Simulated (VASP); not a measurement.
Input of a VASP 6.6.1 run:

The input INCAR:

```
SYSTEM = Li
PREC = Accurate ; ENCUT = 520
EDIFF = 1E-6 ; ISMEAR = 0
SIGMA = 0.1 ; LREAL = .FALSE.
LASPH = .TRUE. ; NELM = 100
ALGO = Normal ; ISIF = 2
LWAVE = .FALSE. ; LCHARG = .FALSE.
GGA = PE ; NBANDS = 12
```

File KPOINTS:

```
regular mesh
0
G
  12 12 14
  0 0 0
```

POSCAR

```
Li
1.0
    4.9242074178      0.0000000000      0.0000000000
   -2.4621037089      4.2644887174      0.0000000000
    0.0000000000      0.0000000000      2.8937938942
Li
3
Direct
    0.0000000000      0.0000000000      0.0000000000
    0.6666666667      0.3333333333      0.5000000000
    0.3333333333      0.6666666667      0.5000000000
```

Potentials or basis: VASP PAW PBE potentials, release 64 (Li_sv).

The run is started by

```bash
$ cat potpaw_PBE.64/Li_sv/POTCAR > POTCAR
$ mpirun -np 1 vasp_std > vasp.out
```

Predict the band gap on the k mesh.

none (metal or under the smearing width).

Timing: the PBE single point behind this (3 atoms in its input) took 32 s of wall time on one MPI rank of Intel Xeon 6975P-C (Granite Rapids). The host was shared, so the time is rough.
